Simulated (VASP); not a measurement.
Here is a VASP 6.6.1 calculation.

INCAR

```
SYSTEM = LiNb
  ALGO = Normal
  EDIFF = 1E-6
  ENCUT = 520
  GGA = PS
  ISIF = 2
  ISMEAR = 0
  LASPH = .TRUE.
  LCHARG = .TRUE.
  LELF = .TRUE.
  LREAL = .FALSE.
  LVHAR = .TRUE.
  LWAVE = .FALSE.
  NBANDS = 15
  NELM = 100
  PREC = Accurate
  SIGMA = 0.1
```

The input KPOINTS:

```
k-points
0
G
  6 6 6
  0 0 0
```

File POSCAR:

```
LiNb
1.0
    3.4224998527      0.0000000000      0.0000000000
    0.0000000000      3.4224998527      0.0000000000
    0.0000000000      0.0000000000      3.4224998527
Li Nb
1 1
Direct
    0.0000000000      0.0000000000      0.0000000000
    0.5000000000      0.5000000000      0.5000000000
```

Potentials or basis: VASP PAW PBE potentials, release 64 (Li_sv, Nb_sv).

Command:

```console
$ cat potpaw_PBE.64/Li_sv/POTCAR potpaw_PBE.64/Nb_sv/POTCAR > POTCAR
$ mpirun -np 1 vasp_std > vasp.out
```

(1) What does it give for the band gap on the k mesh?

Results:

(1) none (metal or under the smearing width).

Timing: the PBEsol single point behind this (2 atoms in its input) needed 8.9 s (wall time) on one MPI rank of AMD EPYC 9R14 (Zen 4). The host was shared, so the time is rough.
